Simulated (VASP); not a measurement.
CsLuS2, 8 atoms in the cell. It takes space group P6_3/mmc (No. 194, hexagonal). Conventional cell: a = 4.026 Å, b = 4.026 Å, c = 16.048 Å, α = 90.00°, β = 90.00°, γ = 120.00°. Around Cs (site symmetry -6m2) lie 6 S at 3.47 Å. Lu (site symmetry -3m) is surrounded by 6 S at 2.73 Å. S (site symmetry 3m) has 3 Lu at 2.73 Å as nearest neighbours. The cell comes from a database or a generator and needn't be the stable form of this composition.

```yaml
Program: VASP 6.6.1
Task: single point
Functional: PBE
Potentials_or_basis: VASP PAW PBE potentials, release 64 (Cs_sv, Lu, S)
Cutoff: 520 eV
k_mesh: 9 × 9 × 2
Occupations: gaussian, width 0.02 eV
Spin: no spin polarisation
Dipole_correction: no
Further_INCAR_settings: ALGO = Fast; EDIFF = 1e-07; NBANDS = 56
```

Potentials or basis: VASP PAW PBE potentials, release 64 (Cs_sv, Lu, S).

The run is started by

```bash
$ cat potpaw_PBE.64/Cs_sv/POTCAR potpaw_PBE.64/Lu/POTCAR potpaw_PBE.64/S/POTCAR > POTCAR
$ mpirun -np 1 vasp_std > vasp.out
```

Hardware: 1 thread of Intel(R) Xeon(R) Platinum 8488C (Sapphire Rapids), on a shared host.

Question: How long does it take, and how much memory?

Answer: Wall time 24 min on 1 thread of Intel(R) Xeon(R) Platinum 8488C (Sapphire Rapids), with other jobs on the host, peak memory 0.51 GiB. Counts: scf iterations 65, k points 24.
